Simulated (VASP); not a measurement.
# S2O5F2 (P-42_1c) in VASP: electric field gradients with PBEsol

Aim: the electric field gradients of S2O5F2 with PBEsol.

Everything below comes from runs of VASP 6.6.1. Logs are shortened: lines on timing, memory, paths and dates and some standing lists are left out, and cuts for length are marked.

## Step 1: The cell of the first run

The structure is tetragonal, space group P-42_1c (No. 114). The conventional cell has a = 7.494 Å, b = 7.494 Å, c = 9.249 Å, α = 90.00°, β = 90.00°, γ = 90.00°. Within 1.9 Å of S (site symmetry 1) lie 3 O at 1.40 to 1.62 Å and 1 F at 1.55 Å. Within 1.9 Å of O (site symmetry 1) lie 1 S at 1.40 Å. Within 1.9 Å of O (site symmetry 1) lie 1 S at 1.40 Å. Within 2.2 Å of O (site symmetry 2) lie 2 S at 1.62 Å. F (site symmetry 1) has 1 S at 1.55 Å within 2.1 Å.

## Step 2: Electric field gradients, PBEsol

The input, INCAR:

```
PREC = Accurate
ENCUT = 910
EDIFF = 1E-8
ISMEAR = -1
SIGMA = 0.02
LREAL = Auto
LASPH = T
NELM = 120
ALGO = Normal
ISIF = 2
LWAVE = F
LCHARG = F
GGA = PS
LEFG = T
NBANDS = 136
GGA_COMPAT = F
```

The input, KPOINTS:

```
Automatic mesh
0
Gamma
  3 3 3
```

The input, POSCAR:

```
S2O5F2
1.0
    7.4942067900      0.0000000000      0.0000000000
    0.0000000000      7.4942067900      0.0000000000
    0.0000000000      0.0000000000      9.2494986100
S O F
8 20 8
Direct
    0.5784016300      0.1738793600      0.6357676100
    0.4215983700      0.8261206400      0.6357676100
    0.3261206400      0.9215983700      0.1357676100
    0.8261206400      0.5784016300      0.3642323900
    0.1738793600      0.4215983700      0.3642323900
    0.9215983700      0.6738793600      0.8642323900
    0.0784016300      0.3261206400      0.8642323900
    0.6738793600      0.0784016300      0.1357676100
    0.5248732600      0.7907843100      0.5124374200
    0.3857574900      0.7045984400      0.7470240000
    0.2045984400      0.8857574900      0.2470240000
    0.7045984400      0.6142425100      0.2529760000
    0.2954015600      0.3857574900      0.2529760000
    0.8857574900      0.7954015600      0.7529760000
    0.1142425100      0.2045984400      0.7529760000
    0.7954015600      0.1142425100      0.2470240000
    0.5000000000      0.0000000000      0.2183477000
    0.0000000000      0.5000000000      0.7816523000
    0.0000000000      0.5000000000      0.2816523000
    0.5000000000      0.0000000000      0.7183477000
    0.7092156900      0.9751267400      0.0124374200
    0.4751267400      0.2092156900      0.5124374200
    0.0248732600      0.7092156900      0.9875625800
    0.2092156900      0.5248732600      0.4875625800
    0.7907843100      0.4751267400      0.4875625800
    0.2907843100      0.0248732600      0.0124374200
    0.9751267400      0.2907843100      0.9875625800
    0.6142425100      0.2954015600      0.7470240000
    0.5934338200      0.2575944700      0.0845986700
    0.2575944700      0.4065661800      0.9154013300
    0.7424055300      0.5934338200      0.9154013300
    0.0934338200      0.2424055300      0.4154013300
    0.9065661800      0.7575944700      0.4154013300
    0.4065661800      0.7424055300      0.0845986700
    0.2424055300      0.9065661800      0.5845986700
    0.7575944700      0.0934338200      0.5845986700
```

Potentials or basis: VASP PAW PBE potentials, release 64 (S, O_h, F_h).

Launch:

```bash
$ cat potpaw_PBE.64/S/POTCAR potpaw_PBE.64/O_h/POTCAR potpaw_PBE.64/F_h/POTCAR > POTCAR
$ mpirun -np 1 vasp_std > vasp.out
```

OUTCAR:

```text
PREC = Accurate
   ENCUT = 910
   EDIFF = 1E-8
   ISMEAR = -1
   LREAL = Auto
   LASPH = T
   NELM = 120
   ISIF = 2
   GGA = PS

 ion  position               nearest neighbor table
   1  0.578  0.174  0.636-  28 1.40  22 1.40  36 1.55  20 1.62
   2  0.422  0.826  0.636-  10 1.40   9 1.40  35 1.55  20 1.62
   3  0.326  0.922  0.136-  11 1.40  26 1.40  34 1.55  17 1.62
   4  0.826  0.578  0.364-  12 1.40  25 1.40  33 1.55  19 1.62
   5  0.174  0.422  0.364-  13 1.40  24 1.40  32 1.55  19 1.62
   6  0.922  0.674  0.864-  14 1.40  23 1.40  31 1.55  18 1.62
   7  0.078  0.326  0.864-  15 1.40  27 1.40  30 1.55  18 1.62
   8  0.674  0.078  0.136-  16 1.40  21 1.40  29 1.55  17 1.62
   9  0.525  0.791  0.512-   2 1.40
  10  0.386  0.705  0.747-   2 1.40
  11  0.205  0.886  0.247-   3 1.40
  12  0.705  0.614  0.253-   4 1.40
  13  0.295  0.386  0.253-   5 1.40
  14  0.886  0.795  0.753-   6 1.40
  15  0.114  0.205  0.753-   7 1.40
  16  0.795  0.114  0.247-   8 1.40
  17  0.500  0.000  0.218-   3 1.62   8 1.62
[... 5 lines left out ...]
  23  0.025  0.709  0.988-   6 1.40
  24  0.209  0.525  0.488-   5 1.40
  25  0.791  0.475  0.488-   4 1.40
  26  0.291  0.025  0.012-   3 1.40
[... 8 lines left out ...]
  35  0.242  0.907  0.585-   2 1.55
  36  0.758  0.093  0.585-   1 1.55

  LATTYP: Found a simple tetragonal cell.
 ALAT       =     7.4942067900
 C/A-ratio  =     1.2342198273

  Lattice vectors:

 A1 = (   7.4942067900,   0.0000000000,   0.0000000000)
 A2 = (   0.0000000000,   7.4942067900,   0.0000000000)
 A3 = (   0.0000000000,   0.0000000000,   9.2494986100)

Analysis of symmetry for initial positions (statically):
=====================================================================
 Subroutine PRICEL returns:
 Original cell was already a primitive cell.

 Routine SETGRP: Setting up the symmetry group for a
 simple tetragonal supercell.

 Subroutine GETGRP returns: Found  8 space group operations
 (whereof  4 operations were pure point group operations)
 out of a pool of 16 trial point group operations.

The static configuration has the point symmetry S_4 .
 The point group associated with its full space group is D_2d.

Analysis of symmetry for dynamics (positions and initial velocities):
=====================================================================
 Subroutine PRICEL returns:
 Original cell was already a primitive cell.

 Routine SETGRP: Setting up the symmetry group for a
 simple tetragonal supercell.

 Subroutine GETGRP returns: Found  8 space group operations
 (whereof  4 operations were pure point group operations)
 out of a pool of 16 trial point group operations.

The dynamic configuration has the point symmetry S_4 .
 The point group associated with its full space group is D_2d.

 Subroutine INISYM returns: Found  8 space group operations
 (whereof  4 operations are pure point group operations),
 and found     1 'primitive' translations

----------------------------------------------------------------------------------------

                                     Primitive cell

  volume of cell :     519.4808

  direct lattice vectors                    reciprocal lattice vectors
     7.494206790  0.000000000  0.000000000     0.133436403  0.000000000  0.000000000
     0.000000000  7.494206790  0.000000000     0.000000000  0.133436403  0.000000000
     0.000000000  0.000000000  9.249498610     0.000000000  0.000000000  0.108113968

  length of vectors
     7.494206790  7.494206790  9.249498610     0.133436403  0.133436403  0.108113968

  position of ions in fractional coordinates (direct lattice)
     0.578401630  0.173879360  0.635767610
     0.421598370  0.826120640  0.635767610
     0.326120640  0.921598370  0.135767610
     0.826120640  0.578401630  0.364232390
     0.173879360  0.421598370  0.364232390
     0.921598370  0.673879360  0.864232390
[... 28 lines left out ...]
     0.242405530  0.906566180  0.584598670
     0.757594470  0.093433820  0.584598670
[... 95 lines left out ...]
   NSW    =      0    number of steps for IOM
   IBRION =     -1    ionic relax: 0-MD 1-quasi-New 2-CG
   NFREE  =      0    steps in history (QN), initial steepest desc. (CG)
   ISIF   =      2    stress and relaxation
   ISYM   =      2    0-nonsym 1-usesym 2-fastsym
   POTIM  = 0.5000    time-step for ionic-motion
   TEBEG  =    0.0;   TEEND  =   0.0 temperature during run
   PSTRESS=    0.0 pullay stress
   NELECT =     224.0000    total number of electrons
   NUPDOWN=      -1.0000    fix difference up-down
   EMIN   =  10.00;   EMAX   =-10.00  energy-range for DOS
   EFERMI =   0.00;   METHOD = LEGACY
   ISMEAR =    -1;   SIGMA  =   0.02  broadening in eV -4-tet -1-fermi 0-gaus
   EFERMI_NEDOS =   21; number of points for ismear=-14 and -15
   IALGO  =     38    algorithm
   IMIX   =      4    mixing-type and parameters
     AMIX     =   0.40;   BMIX     =  1.00
     AMIX_MAG =   1.60;   BMIX_MAG =  1.00
  volume/ion in A,a.u.               =      14.43        97.38
  Fermi-wavevector in a.u.,A,eV,Ry     =   1.236804  2.337221 20.812627  1.529685
  Thomas-Fermi vector in A             =   2.371398
   LORBIT       =      0    0 simple, 1 ext, 2 COOP (PROOUT), +10 PAW based schemes
   GGA     = PS    functional components
   LHFCALC =     F    Hartree Fock is set to
   AEXX    =    0.0000 exact exchange contribution
   IVDW    =     0    specifies the selected vdW correction
   LEPSILON=     F    determine dielectric tensor
   LRPA    =     F    only Hartree local field effects (RPA)
 non-spin polarized calculation
  energy-cutoff  :      910.00
  volume of cell :      519.48
 maximum number of plane-waves:     32417
 NGX is ok and might be reduce to    80
   NGX = 37   NGY = 37   NGZ = 45

 number of electron     224.0000002 magnetization

 Free energy of the ion-electron system (eV)
  ---------------------------------------------------
  ext. energy  EPLUGINS =         0.00000000
  ---------------------------------------------------
  free energy    TOTEN  =      -206.66212179 eV

  energy without entropy =     -206.66212179  energy(sigma->0) =     -206.66212179

 E-fermi :  -1.0179     XC(G=0):  -8.4874

 val. band max:       -1.5302010469   @ k =   0.0000   0.0000   0.3333
 cond. band min:       4.5218251893   @ k =   0.0000   0.0000   0.0000
 fundamental gap:      6.0520262362
 Fermi energy:        -1.0179324598

 k-point     1 :       0.0000    0.0000    0.0000
  band No.  band energies     occupation
      1     -26.3121      2.00000
      2     -26.2841      2.00000
      3     -26.2689      2.00000
      4     -26.2605      2.00000
      5     -25.9917      2.00000
      6     -25.9917      2.00000
[... 751 lines left out ...]
    123       6.6497      0.00000
    124       6.6970      0.00000
 [bands above 124 left out]

------------------------ aborting loop because EDIFF is reached ----------------------------------------

  FORCE on cell =-STRESS in cart. coord.  units (eV):
  Direction    XX          YY          ZZ          XY          YZ          ZX
  --------------------------------------------------------------------------------------
  -------------------------------------------------------------------------------------
  Total        4.6703796      4.6703796     10.0128088      0.0000000      0.0000000      0.0000000
  in kB       14.4043355     14.4043355     30.8813992      0.0000000      0.0000000      0.0000000
  external PRESSURE =      19.8966900 kB  Pullay stress =       0.0000000 kB

 VOLUME and BASIS-vectors are now :
 -----------------------------------------------------------------------------
  energy-cutoff  :      910.00
  volume of cell :      519.48
      direct lattice vectors                 reciprocal lattice vectors
     7.494206790  0.000000000  0.000000000     0.133436403  0.000000000  0.000000000
     0.000000000  7.494206790  0.000000000     0.000000000  0.133436403  0.000000000
     0.000000000  0.000000000  9.249498610     0.000000000  0.000000000  0.108113968

 POSITION                                       TOTAL-FORCE (eV/Angst)
 -----------------------------------------------------------------------------------
      4.33466      1.30309      5.88053         0.175399     -0.372778     -0.095916
      3.15955      6.19112      5.88053        -0.175399      0.372778     -0.095916
      2.44402      6.90665      1.25578         0.372778     -0.175399     -0.095916
      6.19112      4.33466      3.36897         0.372778      0.175399      0.095916
      1.30309      3.15955      3.36897        -0.372778     -0.175399      0.095916
      6.90665      5.05019      7.99372        -0.175399     -0.372778      0.095916
[... 28 lines left out ...]
      1.81664      6.79399      5.40724        -0.043030      0.024033     -0.008187
      5.67757      0.70021      5.40724         0.043030     -0.024033     -0.008187
 -----------------------------------------------------------------------------------
    total drift:                                0.000000      0.000000     -0.000000

  FREE ENERGIE OF THE ION-ELECTRON SYSTEM (eV)
  ---------------------------------------------------
  free  energy   TOTEN  =      -206.6621217863 eV

  energy  without entropy=     -206.6621217863  energy(sigma->0) =     -206.66212179

 Electric field gradients (V/A^2)
---------------------------------------------------------------------
 ion       V_xx      V_yy      V_zz      V_xy      V_xz      V_yz
---------------------------------------------------------------------
   1      41.319    28.071   -69.391   -12.655   -74.902   -42.850
   2      41.319    28.071   -69.391   -12.655    74.902    42.850
   3      28.071    41.319   -69.391   -12.655    42.850    74.902
   4      28.071    41.319   -69.391    12.655   -42.850    74.902
   5      28.071    41.319   -69.391    12.655    42.850   -74.902
   6      41.319    28.071   -69.391    12.655   -74.902    42.850
[... 28 lines left out ...]
  35     155.607   -60.701   -94.906  -115.722   104.183   -37.861
  36     155.607   -60.701   -94.906  -115.722  -104.183    37.861
---------------------------------------------------------------------

 Electric field gradients after diagonalization (V/A^2)
 (convention: |V_zz| > |V_xx| > |V_yy|)
----------------------------------------------------------------------
 ion       V_xx      V_yy      V_zz     asymmetry (V_yy - V_xx)/ V_zz
----------------------------------------------------------------------
   1      80.615    39.615  -120.230       0.341
   2      80.615    39.615  -120.230       0.341
   3      80.615    39.615  -120.230       0.341
   4      80.615    39.615  -120.230       0.341
   5      80.615    39.615  -120.230       0.341
   6      80.615    39.615  -120.230       0.341
[... 28 lines left out ...]
  35    -133.088  -109.090   242.178       0.099
  36    -133.088  -109.090   242.178       0.099
----------------------------------------------------------------------

           NMR quadrupolar parameters

 Cq : quadrupolar parameter    Cq=e*Q*V_zz/h
 eta: asymmetry parameters     (V_yy - V_xx)/ V_zz
 Q  : nuclear electric quadrupole moment in mb (millibarn)
----------------------------------------------------------------------
 ion       Cq(MHz)       eta       Q (mb)
----------------------------------------------------------------------
   1      -0.291       0.341       1.000
   2      -0.291       0.341       1.000
   3      -0.291       0.341       1.000
   4      -0.291       0.341       1.000
   5      -0.291       0.341       1.000
   6      -0.291       0.341       1.000
[... 28 lines left out ...]
  35       0.586       0.099       1.000
  36       0.586       0.099       1.000
----------------------------------------------------------------------
```

It took 22 min on 1 thread of Intel Xeon 6975P-C (Granite Rapids), shared host; peak memory 1.5 GiB.

Results:

```yaml
Free_energy: -206.6621 eV
Pressure: 2.0 GPa
Largest_force: 0.592 eV/Å
Band_gap_on_the_k_mesh: 6.05 eV
Largest_electric_field_gradient_by_atom: S -120.2; O +105.5, +104.3, +167.9 (each value once); F +242.2 V/Å²
```

Forces on the atoms (eV/Å):
```
S    0.175 -0.373 -0.096
S   -0.175  0.373 -0.096
S    0.373 -0.175 -0.096
S    0.373  0.175  0.096
S   -0.373 -0.175  0.096
S   -0.175 -0.373  0.096
S    0.175  0.373  0.096
S   -0.373  0.175 -0.096
O    0.306 -0.125 -0.468
O   -0.111 -0.375  0.444
O   -0.375 -0.111  0.444
O   -0.375  0.111 -0.444
O    0.375 -0.111 -0.444
O   -0.111  0.375 -0.444
O    0.111 -0.375 -0.444
O    0.375  0.111  0.444
O    0.000  0.000  0.247
O    0.000  0.000 -0.247
O    0.000  0.000 -0.247
O    0.000  0.000  0.247
O    0.125 -0.306 -0.468
O   -0.306  0.125 -0.468
O    0.306  0.125  0.468
O    0.125  0.306  0.468
O   -0.125 -0.306  0.468
O   -0.125  0.306 -0.468
O   -0.306 -0.125  0.468
O    0.111  0.375  0.444
F   -0.024  0.043 -0.008
F    0.043  0.024  0.008
F   -0.043 -0.024  0.008
F   -0.024 -0.043  0.008
F    0.024  0.043  0.008
F    0.024 -0.043 -0.008
F   -0.043  0.024 -0.008
F    0.043 -0.024 -0.008
```

Electric field gradients, principal values (V/Å²):
| atom | least | middle | greatest (by size) |
| --- | --- | --- | --- |
| 1 S | 39.615 | 80.615 | -120.230 |
| 2 S | 39.615 | 80.615 | -120.230 |
| 3 S | 39.615 | 80.615 | -120.230 |
| 4 S | 39.615 | 80.615 | -120.230 |
| 5 S | 39.615 | 80.615 | -120.230 |
| 6 S | 39.615 | 80.615 | -120.230 |
| 7 S | 39.615 | 80.615 | -120.230 |
| 8 S | 39.615 | 80.615 | -120.230 |
| 9 O | -45.750 | -59.733 | 105.483 |
| 10 O | -41.468 | -62.809 | 104.277 |
| 11 O | -41.468 | -62.809 | 104.277 |
| 12 O | -41.468 | -62.809 | 104.277 |
| 13 O | -41.468 | -62.809 | 104.277 |
| 14 O | -41.468 | -62.809 | 104.277 |
| 15 O | -41.468 | -62.809 | 104.277 |
| 16 O | -41.468 | -62.809 | 104.277 |
| 17 O | -29.434 | -138.470 | 167.905 |
| 18 O | -29.434 | -138.470 | 167.905 |
| 19 O | -29.434 | -138.470 | 167.905 |
| 20 O | -29.434 | -138.470 | 167.905 |
| 21 O | -45.750 | -59.733 | 105.483 |
| 22 O | -45.750 | -59.733 | 105.483 |
| 23 O | -45.750 | -59.733 | 105.483 |
| 24 O | -45.750 | -59.733 | 105.483 |
| 25 O | -45.750 | -59.733 | 105.483 |
| 26 O | -45.750 | -59.733 | 105.483 |
| 27 O | -45.750 | -59.733 | 105.483 |
| 28 O | -41.468 | -62.809 | 104.277 |
| 29 F | -109.090 | -133.088 | 242.178 |
| 30 F | -109.090 | -133.088 | 242.178 |
| 31 F | -109.090 | -133.088 | 242.178 |
| 32 F | -109.090 | -133.088 | 242.178 |
| 33 F | -109.090 | -133.088 | 242.178 |
| 34 F | -109.090 | -133.088 | 242.178 |
| 35 F | -109.090 | -133.088 | 242.178 |
| 36 F | -109.090 | -133.088 | 242.178 |

Caveat: the cutoff is under 1.25 times the usual one of these potentials, so pressure, stress and relaxed cells hold a basis-set (Pulay) error; this functional lacks dispersion, which holds the molecules together, so the pressure and a relaxed volume are unreliable; without QUAD_EFG the Cq values of the log hold for a quadrupole moment of 1 mb, not for the nuclei; the PAW data sets were made with another functional, which shifts forces and pressure a little; an odd mesh through Γ misses points on the zone boundary, where band edges can lie.
